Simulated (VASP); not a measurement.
# GW on MgTe: a test of the settings, part 2 of 2

Aim: test the GW correction to the gap of MgTe. The starting structure is a measured crystal structure from the Crystallography Open Database. The atoms were first relaxed with LDA in that cell, in a run that isn't shown, and the relaxed structure is the one below.

VASP 6.6.1.

Results so far: G0W0 (response cutoff 100 eV, 3×3×2 mesh) 3.74 eV; G0W0 (response cutoff 160 eV, 3×3×2 mesh) 3.79 eV.

### 4. GW0 with iterated eigenvalues (response cutoff 160 eV, 3×3×2 mesh)

Level of this step: evGW0 on LDA; plane waves and PAW (Te_GW, Mg_GW) (VASP).

It reads the orbitals and their derivatives (WAVECAR and WAVEDER) of a run with the empty bands, which follows a ground-state run; neither is shown.

Contents of INCAR:

```
SYSTEM = MgTe
PREC = Accurate
ENCUT = 300
ISMEAR = 0
SIGMA = 0.01
LREAL = .FALSE.
GGA = CA
NBANDS = 600
ALGO = EVGW0
NELMGW = 4
ENCUTGW = 160
NOMEGA = 40
PRECFOCK = Fast
NBANDSGW = 16
LWAVE = .FALSE.
LCHARG = .FALSE.
```

Contents of POSCAR:

```
MgTe
1.0
    4.5200000000      0.0000000000      0.0000000000
   -2.2600000000      3.9144348251      0.0000000000
    0.0000000000      0.0000000000      7.3300000000
Te Mg
2 2
Direct
    0.6666666667      0.3333333333      0.8811671900
    0.3333333333      0.6666666667      0.3811671900
    0.6666666667      0.3333333333      0.5038328100
    0.3333333333      0.6666666667      0.0038328100
```

Contents of KPOINTS:

```
Automatic mesh
0
Gamma
3 3 2
0 0 0
```

The projector-augmented-wave data sets are Te_GW and Mg_GW (LDA family, release 64).

Run with:

```bash
mpirun -np 8 vasp_std
```

The log of the run:

```text
[banner, memory and clock lines left out]
running    8 mpi-ranks, on    1 nodes
[...]
[... a notice as in an earlier step ...]

 [... a notice as in an earlier step ...]

 LDA part: xc-table for (Slater(with rela. corr.)+CA(PZ))
 , standard interpolation
 found WAVECAR, reading the header
 POSCAR, INCAR and KPOINTS ok, starting setup
[...]
reading WAVECAR
 the WAVECAR file was read successfully
 initial charge from wavefunction
 available memory per node:     31.24 GB, setting MAXMEM to     31985

 The Fermi energy was updated, please check that it is located mid-gap
 values below the HOMO (VB) or above the LUMO (CB) will cause erroneous energies
 E-fermi :   3.2784

 calculate exact exchange contribution
 the WAVEDER file was read successfully
energies w=
    0.000    0.000    0.637    0.000    1.271    0.000    1.898    0.000
    2.514    0.000    3.118    0.000    3.709    0.000    4.288    0.000
    4.853    0.000    5.406    0.000    5.950    0.000    6.487    0.000
[...]
total number of BLAS operations        831.05 Gflops
NQ=   2    0.3333   -0.0000    0.0000,
|.........|.........|.........|.........|.........|.........|.........|.........
 performed        801000 updates of chi_q(r,r)
 total number of BLAS operations       2317.41 Gflops
NQ=   3    0.3333    0.3333    0.0000,
|.........|.........|.........|.........|.........|.........|.........|.........
 performed       1163000 updates of chi_q(r,r)
 total number of BLAS operations       3239.88 Gflops
NQ=   4    0.0000    0.0000    0.5000,
|.........|.........|.........|.........|.........|.........|.........|.........
 performed       1448000 updates of chi_q(r,r)
 total number of BLAS operations       4073.69 Gflops
NQ=   5    0.3333   -0.0000    0.5000,
|.........|.........|.........|.........|.........|.........|.........|.........
 performed       1964000 updates of chi_q(r,r)
 total number of BLAS operations       5540.29 Gflops
NQ=   6    0.3333    0.3333    0.5000,
|.........|.........|.........|.........|.........|.........|.........|.........
 performed       2326000 updates of chi_q(r,r)
 total number of BLAS operations       6522.58 Gflops
 resolving degeneracies of screened two electron integrals

 calculate QP shifts <psi_nk| G(iteration)W_0 |psi_nk>: iteration 4
 entering main loop
```

Elapsed: 3 min, on 8 MPI ranks of Intel Xeon Platinum 8488C (Sapphire Rapids), shared host; peak memory 3.6 GiB; 24 min of CPU time.

From OUTCAR (step 4):

```text
 QP shifts <psi_nk| G(iteration)W_0 |psi_nk>: iteration 2
 k-point   1 :       0.0000    0.0000    0.0000
  band No. old QP-enery  QP-energies   sigma(KS)   T+V_ion+V_H  V^pw_x(r,r')   Z            occupation Imag(sigma)
    ...
      5       0.7043       0.5511     -11.5397      12.0399     -12.9162       0.7507       2.0000       0.0180
      6       1.2526       1.1090     -11.7697      12.8333     -12.9701       0.7596       2.0000       0.0098
      7       1.2526       1.1090     -11.7697      12.8333     -12.9701       0.7596       2.0000       0.0098
      8       1.3369       1.2025     -11.7054      12.8659     -12.8003       0.7620       2.0000       0.0009
      9       5.1315       5.2123      -7.5136      12.7493      -3.8946       0.7745       0.0000      -0.1098
     10       5.5090       5.5868      -7.3257      12.9359      -3.6520       0.7687       0.0000      -0.1158
     11       7.7596       7.8270      -7.3409      15.1898      -3.2915       0.7549       0.0000      -0.1313
     12       7.7596       7.8270      -7.3409      15.1898      -3.2915       0.7549       0.0000      -0.1313
    ...

 QP shifts <psi_nk| G(iteration)W_0 |psi_nk>: iteration 3
 k-point   1 :       0.0000    0.0000    0.0000
  band No. old QP-enery  QP-energies   sigma(KS)   T+V_ion+V_H  V^pw_x(r,r')   Z            occupation Imag(sigma)
    ...
      5       0.5511       0.5208     -11.5292      12.0399     -12.9162       0.7509       2.0000       0.0188
      6       1.1090       1.0808     -11.7614      12.8333     -12.9701       0.7599       2.0000       0.0101
      7       1.1090       1.0808     -11.7614      12.8333     -12.9701       0.7599       2.0000       0.0101
      8       1.2025       1.1763     -11.6977      12.8659     -12.8003       0.7625       2.0000       0.0001
      9       5.2123       5.2216      -7.5250      12.7493      -3.8946       0.7741       0.0000      -0.1104
     10       5.5868       5.5963      -7.3367      12.9359      -3.6520       0.7696       0.0000      -0.1161
     11       7.8270       7.8359      -7.3510      15.1898      -3.2915       0.7557       0.0000      -0.1318
     12       7.8270       7.8359      -7.3510      15.1898      -3.2915       0.7557       0.0000      -0.1318
    ...

 QP shifts <psi_nk| G(iteration)W_0 |psi_nk>: iteration 4
 k-point   1 :       0.0000    0.0000    0.0000
  band No. old QP-enery  QP-energies   sigma(KS)   T+V_ion+V_H  V^pw_x(r,r')   Z            occupation Imag(sigma)
    ...
      5       0.5208       0.5146     -11.5275      12.0399     -12.9162       0.7494       2.0000       0.0189
      6       1.0808       1.0749     -11.7603      12.8333     -12.9701       0.7594       2.0000       0.0101
      7       1.0808       1.0749     -11.7603      12.8333     -12.9701       0.7594       2.0000       0.0101
      8       1.1763       1.1710     -11.6966      12.8659     -12.8003       0.7626       2.0000       0.0000
      9       5.2216       5.2224      -7.5267      12.7493      -3.8946       0.7745       0.0000      -0.1104
     10       5.5963       5.5971      -7.3384      12.9359      -3.6520       0.7696       0.0000      -0.1161
     11       7.8359       7.8369      -7.3526      15.1898      -3.2915       0.7558       0.0000      -0.1319
     12       7.8359       7.8369      -7.3526      15.1898      -3.2915       0.7558       0.0000      -0.1319
    ...

[... 3 parts as in an earlier step ...]

[... 1 further part left out ...]
[key lines of the parts left out:]
E-fermi :   3.2784
```

GW0 with iterated eigenvalues (response cutoff 160 eV, 3×3×2 mesh): the quasiparticle gap on this mesh is 4.051 eV, +1.650 eV from the LDA gap on the same points, with 600 bands.

### 5. G0W0 (response cutoff 100 eV, 6×6×2 mesh)

It reads the orbitals and their derivatives (WAVECAR and WAVEDER) of a run with the empty bands, which follows a ground-state run; neither is shown.

INCAR: that of step 4 with these lines changed.

```diff
@@ -7,6 +7,6 @@
 GGA = CA
-NBANDS = 600
+NBANDS = 296
 ALGO = EVGW0
-NELMGW = 4
-ENCUTGW = 160
+NELMGW = 1
+ENCUTGW = 100
 NOMEGA = 40
```

POSCAR is that of step 4.

Contents of KPOINTS:

```
Automatic mesh
0
Gamma
6 6 2
0 0 0
```

Run with:

```bash
mpirun -np 8 vasp_std
```

The log of the run:

```text
[banner, memory and clock lines left out]
running    8 mpi-ranks, on    1 nodes
[...]
[... a notice as in an earlier step ...]

 [... a notice as in an earlier step ...]

 LDA part: xc-table for (Slater(with rela. corr.)+CA(PZ))
 , standard interpolation
 found WAVECAR, reading the header
 POSCAR, INCAR and KPOINTS ok, starting setup
[...]
reading WAVECAR
 the WAVECAR file was read successfully
 initial charge from wavefunction
 available memory per node:     31.31 GB, setting MAXMEM to     32057

 The Fermi energy was updated, please check that it is located mid-gap
 values below the HOMO (VB) or above the LUMO (CB) will cause erroneous energies
 E-fermi :   3.2549

 calculate exact exchange contribution
 the WAVEDER file was read successfully
energies w=
    0.000    0.000    0.632    0.000    1.259    0.000    1.880    0.000
    2.491    0.000    3.090    0.000    3.676    0.000    4.249    0.000
    4.810    0.000    5.359    0.000    5.898    0.000    6.430    0.000
[...]
total number of BLAS operations       4615.21 Gflops
NQ=  10    0.3333   -0.0000    0.5000,
|.........|.........|.........|.........|.........|.........|.........|.........
 performed       7444000 updates of chi_q(r,r)
 total number of BLAS operations       5198.31 Gflops
NQ=  11    0.5000   -0.0000    0.5000,
|.........|.........|.........|.........|.........|.........|.........|.........
 performed       8116000 updates of chi_q(r,r)
 total number of BLAS operations       5644.73 Gflops
NQ=  12    0.1667    0.1667    0.5000,
|.........|.........|.........|.........|.........|.........|.........|.........
 performed       9016000 updates of chi_q(r,r)
 total number of BLAS operations       6284.19 Gflops
NQ=  13    0.3333    0.1667    0.5000,
|.........|.........|.........|.........|.........|.........|.........|.........
 performed      10029000 updates of chi_q(r,r)
 total number of BLAS operations       6975.69 Gflops
NQ=  14    0.3333    0.3333    0.5000,
|.........|.........|.........|.........|.........|.........|.........|.........
 performed      10588000 updates of chi_q(r,r)
 total number of BLAS operations       7394.50 Gflops
 resolving degeneracies of screened two electron integrals

 calculate QP shifts <psi_nk| G(iteration)W_0 |psi_nk>: iteration 1
 entering main loop
```

Wall time 98 s (8 MPI ranks); peak memory 2.5 GiB.

OUTCAR, selected parts (step 5):

```text
 QP shifts <psi_nk| G(iteration)W_0 |psi_nk>: iteration 1
 for sc-GW calculations column KS-energies equals QP-energies in previous step
 and V_xc(KS)=  KS-energies - (<T + V_ion + V_H > + <T+V_H+V_ion>^1  + <V_x>^1)
 k-point   1 :       0.0000    0.0000    0.0000
  band No.  KS-energies  QP-energies   sigma(KS)   V_xc(KS)     V^pw_x(r,r')   Z            occupation Imag(sigma)
    ...
      5       1.4985       0.8278     -11.3960     -10.5084     -12.6526       0.7557       2.0000       0.0835
      6       2.0128       1.3892     -11.6000     -10.7833     -12.6946       0.7635       2.0000       0.0791
      7       2.0128       1.3892     -11.6000     -10.7833     -12.6946       0.7635       2.0000       0.0791
      8       2.0458       1.4127     -11.6213     -10.7894     -12.7864       0.7611       2.0000       0.0807
      9       4.4639       5.2385      -7.2917      -8.2767      -4.1545       0.7863       0.0000      -0.0558
     10       4.9202       5.5848      -7.1805      -8.0291      -3.9368       0.7833       0.0000      -0.0653
     11       7.2641       7.8413      -7.1745      -7.9307      -3.3775       0.7633       0.0000      -0.0968
     12       7.2641       7.8413      -7.1745      -7.9307      -3.3775       0.7633       0.0000      -0.0968
    ...

[... 1 part as in an earlier step ...]

[... 2 further parts left out ...]
[key lines of the parts left out:]
E-fermi :   3.2549
```

G0W0 (response cutoff 100 eV, 6×6×2 mesh): the quasiparticle gap on this mesh is 3.826 eV, +1.408 eV from the LDA gap on the same points, with 296 bands.

### 6. The runs compared

```
                                                               run  LDA gap on the mesh (eV)  GW gap (eV)  correction (eV)  bands
                         G0W0 (response cutoff 100 eV, 3×3×2 mesh)                     2.401        3.741             1.34    296
                         G0W0 (response cutoff 160 eV, 3×3×2 mesh)                     2.401        3.795            1.393    600
GW0 with iterated eigenvalues (response cutoff 160 eV, 3×3×2 mesh)                     2.401        4.051             1.65    600
                         G0W0 (response cutoff 100 eV, 6×6×2 mesh)                     2.418        3.826            1.408    296
```

### 7. Results

```
gap, G0W0 (response cutoff 100 eV, 3×3×2 mesh)                          : 3.741 eV
gap, G0W0 (response cutoff 160 eV, 3×3×2 mesh)                          : 3.795 eV
gap, GW0 with iterated eigenvalues (response cutoff 160 eV, 3×3×2 mesh) : 4.051 eV
gap, G0W0 (response cutoff 100 eV, 6×6×2 mesh)                          : 3.826 eV
```

The correction to the LDA gap of MgTe is +1.340 eV at a response cutoff of 100 eV, +1.393 eV at a response cutoff of 160 eV. The number of bands rises with the cutoff. On a 6×6×2 mesh in place of 3×3×2 the correction is +1.408 eV against +1.340 eV. The gap is read at the same k-points on both, so the correction itself hangs on the mesh. Iterating the eigenvalues in G raises the gap by +0.257 eV. Spin-orbit coupling is left out, which with elements this heavy can change the gap by tenths of an eV or more. From a response cutoff of 100 to 160 eV the correction still moves by +0.053 eV, so cutoff and bands aren't shown to be converged. The LDA gap along the bands, from another run on this structure, is 2.418 eV. On the 3×3×2 mesh it is 2.401 eV, so this mesh comes close to the edges. On the 6×6×2 mesh it is 2.418 eV, so this mesh comes close to the edges. Further runs on this material are not shown.

[Lines on the potential files, build, host, timing and source positions are cut from VASP's logs without a mark.]

[Logs are printed without paths, hosts, clocks, repeated set-up lines and the standing remarks that a program may print on its own settings, such as how far it seeks lower states.]

[Hosts, paths, dates, database ids (printed as entryN), source tags and the programs' standing remarks are cut or masked in the printed files.]
